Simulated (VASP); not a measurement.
# YbB2 (P6/mmm) in VASP: a series of runs

The runs below take YbB2 through single point, with r2SCAN.

All numbers are computed with VASP 6.6.1; they aren't measurements. Logs are shortened: lines on timing, memory, paths and dates and some standing lists are left out, and cuts for length are marked.

### Step 1. The crystal as given

The structure is hexagonal, space group P6/mmm (No. 191). The conventional cell has a = 3.250 Å, b = 3.250 Å, c = 3.732 Å, α = 90.00°, β = 90.00°, γ = 120.00°. Around Yb (site symmetry 6/mmm) lie 12 B at 2.65 Å. B (site symmetry -6m2) is surrounded by 3 B at 1.88 Å.

### Step 2. Single point, r2SCAN, collinear spin, ferromagnetic start

Contents of INCAR:

```
ADDGRID = False
ALGO = Normal
EDIFF = 1E-6
ENCUT = 500
ISIF = 2
ISMEAR = -1
ISPIN = 2
LASPH = True
LCHARG = False
LMAXMIX = 6
LMIXTAU = True
LORBIT = 11
LREAL = False
LWAVE = False
MAGMOM = 1 0 0
METAGGA = R2SCAN
NBANDS = 26
NELM = 100
PREC = Accurate
SIGMA = 0.15
```

Contents of KPOINTS:

```
k-points
0
Gamma
  5 5 4
```

Contents of POSCAR:

```
YbB2
1.0
    3.2503000000      0.0000000000      0.0000000000
   -1.6251500000      2.8148423699      0.0000000000
    0.0000000000      0.0000000000      3.7315000000
Yb B
1 2
Direct
    0.0000000000      0.0000000000      0.0000000000
    0.6666666667      0.3333333333      0.5000000000
    0.3333333333      0.6666666667      0.5000000000
```

Potentials or basis: VASP PAW PBE potentials, release 64 (Yb, B).

Run with:

```
> cat potpaw_PBE.64/Yb/POTCAR potpaw_PBE.64/B/POTCAR > POTCAR
> mpirun -np 1 vasp_std > vasp.out
```

OUTCAR:

```text
EDIFF = 1E-6
   ENCUT = 500
   ISIF = 2
   ISMEAR = -1
   ISPIN = 2
   LASPH = True
   LORBIT = 11
   LREAL = False
   METAGGA = R2SCAN
   NELM = 100
   PREC = Accurate

 Found     15 irreducible k-points:

 Following reciprocal coordinates:
            Coordinates               Weight
  0.000000  0.000000  0.000000      1.000000
  0.200000  0.000000  0.000000      6.000000
  0.400000  0.000000  0.000000      6.000000
  0.200000  0.200000  0.000000      6.000000
  0.400000  0.200000  0.000000      6.000000
  0.000000  0.000000  0.250000      2.000000
   k-points           NKPTS =     15   k-points in BZ     NKDIM =     15   number of bands    NBANDS=     26
   number of dos      NEDOS =    301   number of ions     NIONS =      3
   total plane-waves  NPLWV =  16128
   dimension x,y,z NGX =    24 NGY =   24 NGZ =   28
   dimension x,y,z NGXF=    48 NGYF=   48 NGZF=   56
   ions per type =               1   2
   NGX,Y,Z   is equivalent  to a cutoff of  12.28, 12.28, 12.47 a.u.
   NGXF,Y,Z  is equivalent  to a cutoff of  24.55, 24.55, 24.95 a.u.
 SYSTEM =  unknown system
   PREC   = accura    normal or accurate (medium, high low for compatibility)
   ISTART =      0    job   : 0-new  1-cont  2-samecut
   ICHARG =      2    charge: 1-file 2-atom 10-const
   ISPIN  =      2    spin polarized calculation?
   LNONCOLLINEAR =      F non collinear calculations
   LSORBIT =      F    spin-orbit coupling
   LASPH  =      T    aspherical Exc in radial PAW
   ENCUT  =  500.0 eV  36.75 Ry    6.06 a.u.   5.93  5.93  6.80*2*pi/ulx,y,z
   NELM   =    100;   NELMIN=  2; NELMDL= -5     # of ELM steps
   EDIFF  = 0.1E-05   stopping-criterion for ELM
   LREAL  =      F    real-space projection
   EDIFFG = 0.1E-04   stopping-criterion for IOM
   NSW    =      0    number of steps for IOM
   IBRION =     -1    ionic relax: 0-MD 1-quasi-New 2-CG
   NFREE  =      0    steps in history (QN), initial steepest desc. (CG)
   ISIF   =      2    stress and relaxation
   ISYM   =      2    0-nonsym 1-usesym 2-fastsym
   POTIM  = 0.5000    time-step for ionic-motion
   TEBEG  =    0.0;   TEEND  =   0.0 temperature during run
   PSTRESS=    0.0 pullay stress
   NELECT =      30.0000    total number of electrons
   NUPDOWN=      -1.0000    fix difference up-down
   EMIN   =  10.00;   EMAX   =-10.00  energy-range for DOS
   EFERMI =   0.00;   METHOD = LEGACY
   ISMEAR =    -1;   SIGMA  =   0.15  broadening in eV -4-tet -1-fermi 0-gaus
   EFERMI_NEDOS =   21; number of points for ismear=-14 and -15
   IALGO  =     38    algorithm
   IMIX   =      4    mixing-type and parameters
     AMIX     =   0.40;   BMIX     =  1.00
     AMIX_MAG =   1.60;   BMIX_MAG =  1.00
  volume/ion in A,a.u.               =      11.38        76.80
  Fermi-wavevector in a.u.,A,eV,Ry     =   1.568056  2.963196 33.454003  2.458800
  Thomas-Fermi vector in A             =   2.670144
   LORBIT       =     11    0 simple, 1 ext, 2 COOP (PROOUT), +10 PAW based schemes
   METAGGA = R2SCAN    functional components
   LHFCALC =     F    Hartree Fock is set to
   AEXX    =    0.0000 exact exchange contribution
   IVDW    =     0    specifies the selected vdW correction
   LEPSILON=     F    determine dielectric tensor
   LRPA    =     F    only Hartree local field effects (RPA)
 spin polarized calculation
  energy-cutoff  :      500.00
  volume of cell :       34.14
 maximum number of plane-waves:       878
 NGX is ok and might be reduce to    24
   NGX = 11   NGY = 11   NGZ = 13

 number of electron      30.0000000 magnetization       0.0454534

 number of electron      29.9999999 magnetization      -0.5108185

 Free energy of the ion-electron system (eV)
  ---------------------------------------------------
  ext. energy  EPLUGINS =         0.00000000
  ---------------------------------------------------
  free energy    TOTEN  =       -51.81231484 eV

  energy without entropy =      -51.54847009  energy(sigma->0) =      -51.68039246

 E-fermi :   4.1304     XC(G=0): -13.1577

 val. band max:        4.0932211589   @ k =   0.0000   0.0000   0.0000
 cond. band min:       4.1510390071   @ k =   0.4000   0.0000   0.5000
 fundamental gap:      0.0578178482
 Fermi energy:         4.1304456392

 spin component 1

 k-point     1 :       0.0000    0.0000    0.0000
  band No.  band energies     occupation
      1     -48.5335      1.00000
      2     -20.1607      1.00000
      3     -19.7309      1.00000
      4     -19.7308      1.00000
      5      -7.7063      1.00000
      6       2.4745      0.99998
[... 18 lines left out ...]
     25      15.0416      0.00000
     26      21.7804      0.00000

 k-point     2 :       0.2000    0.0000    0.0000
  band No.  band energies     occupation
      1     -48.5108      1.00000
      2     -20.0964      1.00000
      3     -20.0764      1.00000
      4     -19.8045      1.00000
      5      -6.8966      1.00000
      6       1.2439      1.00000
[... 18 lines left out ...]
     25      16.7519      0.00000
     26      23.6240      0.00000

 k-point     3 :       0.4000    0.0000    0.0000
  band No.  band energies     occupation
      1     -48.4740      1.00000
      2     -20.5889      1.00000
      3     -19.9907      1.00000
      4     -19.9213      1.00000
      5      -4.8289      1.00000
      6      -1.9834      1.00000
[... 18 lines left out ...]
     25      18.8657      0.00000
     26      22.1340      0.00000

 k-point     4 :       0.2000    0.2000    0.0000
  band No.  band energies     occupation
      1     -48.4811      1.00000
      2     -20.4102      1.00000
      3     -20.0112      1.00000
      4     -19.9927      1.00000
      5      -5.4603      1.00000
      6      -0.5321      1.00000
[... 18 lines left out ...]
     25      17.9652      0.00000
     26      22.6066      0.00000

 k-point     5 :       0.4000    0.2000    0.0000
  band No.  band energies     occupation
      1     -48.4626      1.00000
      2     -20.5602      1.00000
      3     -20.1556      1.00000
      4     -19.9579      1.00000
      5      -3.1677      1.00000
      6      -2.9055      1.00000
[... 18 lines left out ...]
     25      18.9222      0.00000
     26      20.0841      0.00000

 k-point     6 :       0.0000    0.0000    0.2500
  band No.  band energies     occupation
      1     -48.5302      1.00000
      2     -20.3190      1.00000
      3     -19.7212      1.00000
      4     -19.7212      1.00000
      5      -6.8940      1.00000
      6       0.1490      1.00000
[... 18 lines left out ...]
     25      16.8684      0.00000
     26      21.0184      0.00000

 [... further k-points ...]

 spin component 2

 k-point     1 :       0.0000    0.0000    0.0000
  band No.  band energies     occupation
      1     -48.7894      1.00000
      2     -20.3472      1.00000
      3     -19.8794      1.00000
      4     -19.8794      1.00000
      5      -7.7306      1.00000
      6       2.0250      1.00000
[... 18 lines left out ...]
     25      14.9721      0.00000
     26      21.7361      0.00000

 k-point     2 :       0.2000    0.0000    0.0000
  band No.  band energies     occupation
      1     -48.7673      1.00000
      2     -20.2845      1.00000
      3     -20.2200      1.00000
      4     -19.9522      1.00000
      5      -6.9225      1.00000
      6       1.2068      1.00000
[... 18 lines left out ...]
     25      16.6876      0.00000
     26      23.5788      0.00000

 k-point     3 :       0.4000    0.0000    0.0000
  band No.  band energies     occupation
      1     -48.7312      1.00000
      2     -20.7258      1.00000
      3     -20.1813      1.00000
      4     -20.0675      1.00000
      5      -4.8556      1.00000
      6      -2.0090      1.00000
[... 18 lines left out ...]
     25      18.8366      0.00000
     26      22.0721      0.00000

 k-point     4 :       0.2000    0.2000    0.0000
  band No.  band energies     occupation
      1     -48.7381      1.00000
      2     -20.5494      1.00000
      3     -20.2013      1.00000
      4     -20.1378      1.00000
      5      -5.4874      1.00000
      6      -0.5588      1.00000
[... 18 lines left out ...]
     25      17.9403      0.00000
     26      22.5343      0.00000

 k-point     5 :       0.4000    0.2000    0.0000
  band No.  band energies     occupation
      1     -48.7200      1.00000
      2     -20.6976      1.00000
      3     -20.2985      1.00000
      4     -20.1492      1.00000
      5      -3.1974      1.00000
      6      -2.9297      1.00000
[... 18 lines left out ...]
     25      18.8582      0.00000
     26      20.0246      0.00000

 k-point     6 :       0.0000    0.0000    0.2500
  band No.  band energies     occupation
      1     -48.7863      1.00000
      2     -20.5010      1.00000
      3     -19.8700      1.00000
      4     -19.8699      1.00000
      5      -6.9255      1.00000
      6       0.0886      1.00000
[... 18 lines left out ...]
     25      16.7953      0.00000
     26      20.9558      0.00000

 [... further k-points ...]
[... 5 lines left out ...]
  --------------------------------------------------------------------------------------
  -------------------------------------------------------------------------------------
  Total       -0.0769688     -0.0769688      1.6870667      0.0000000      0.0000000      0.0000000
  in kB       -3.6121359     -3.6121359     79.1738656      0.0000000      0.0000000      0.0000000
  external PRESSURE =      23.9831979 kB  Pullay stress =       0.0000000 kB

 VOLUME and BASIS-vectors are now :
 -----------------------------------------------------------------------------
  energy-cutoff  :      500.00
  volume of cell :       34.14
      direct lattice vectors                 reciprocal lattice vectors
     3.250300000  0.000000000  0.000000000     0.307663908  0.177629840  0.000000000
    -1.625150000  2.814842370  0.000000000     0.000000000  0.355259680  0.000000000
     0.000000000  0.000000000  3.731500000     0.000000000  0.000000000  0.267988744

 POSITION                                       TOTAL-FORCE (eV/Angst)
 -----------------------------------------------------------------------------------
      0.00000      0.00000      0.00000         0.000000      0.000000      0.000000
      1.62515      0.93828      1.86575        -0.000000     -0.000000      0.000000
     -0.00000      1.87656      1.86575         0.000000      0.000000     -0.000000
 -----------------------------------------------------------------------------------
    total drift:                               -0.000000      0.000000     -0.000000

  FREE ENERGIE OF THE ION-ELECTRON SYSTEM (eV)
  ---------------------------------------------------
  free  energy   TOTEN  =       -51.8123148406 eV

  energy  without entropy=      -51.5484700870  energy(sigma->0) =      -51.68039246

 total charge

# of ion       s       p       d       f       tot
--------------------------------------------------
    1        2.159   6.130   0.607  13.308  22.204
    2        0.681   1.167   0.000   0.000   1.847
    3        0.681   1.167   0.000   0.000   1.847
--------------------------------------------------
tot          3.521   8.463   0.607  13.308  25.899

 magnetization (x)

# of ion       s       p       d       f       tot
--------------------------------------------------
    1       -0.001   0.005  -0.004  -0.478  -0.477
    2        0.000  -0.005   0.000   0.000  -0.005
    3        0.000  -0.005   0.000   0.000  -0.005
--------------------------------------------------
tot         -0.000  -0.006  -0.004  -0.478  -0.488
```

Wall time 1.9 min (1 thread of Intel Xeon 6975P-C (Granite Rapids), shared host); peak memory 0.19 GiB.

The run converged, but some of its settings lie outside the range that counts as converged, so its numbers aren't taken as properties of the crystal.

Results:

| Property | Result |
| --- | --- |
| Free energy | -51.8123 eV |
| Pressure | 2.4 GPa |
| Band gap on the k mesh | none (metal or under the smearing width) |
| Net moment | -0.51 μB per cell |
| Site moments | Yb -0.48; B -0.01 μB |
| Valence electrons inside the program's atomic spheres | Yb 22.20; B 1.85 |

Caveat: the k mesh is coarse (spacing up to 0.45 Å⁻¹), so the values aren't converged; the PAW data sets were made with another functional, which shifts forces and pressure a little; spin-orbit coupling is left out, which moves the levels of the heavy elements; without U or exact exchange the f levels are misplaced, which can close gaps and shift moments and volumes.

### Step 3. Single point, r2SCAN, collinear spin, ferromagnetic start

INCAR, as its differences from that of step 2:

```diff
@@ -3,3 +3,3 @@
 EDIFF = 1E-6
-ENCUT = 500
+ENCUT = 600
 ISIF = 2
```

KPOINTS is that of step 2.

POSCAR is that of step 2.

Potentials or basis: VASP PAW PBE potentials, release 64 (Yb, B).

Run with:

```
> cat potpaw_PBE.64/Yb/POTCAR potpaw_PBE.64/B/POTCAR > POTCAR
> mpirun -np 1 vasp_std > vasp.out
```

Wall time 3.9 min (1 thread of Intel Xeon 6975P-C (Granite Rapids), shared host); peak memory 0.22 GiB.

The run converged, but some of its settings lie outside the range that counts as converged, so its numbers aren't taken as properties of the crystal.

Results:

```yaml
Free_energy: -51.8168 eV
Pressure: 2.4 GPa
Band_gap_on_the_k_mesh: none (metal or under the smearing width)
Net_moment: -0.51 μB per cell
Site_moments: Yb -0.48; B -0.01 μB
Valence_electrons_inside_the_program's_atomic_spheres: Yb 22.21; B 1.85
```

Caveat: the k mesh is coarse (spacing up to 0.45 Å⁻¹), so the values aren't converged; the PAW data sets were made with another functional, which shifts forces and pressure a little; spin-orbit coupling is left out, which moves the levels of the heavy elements; without U or exact exchange the f levels are misplaced, which can close gaps and shift moments and volumes.
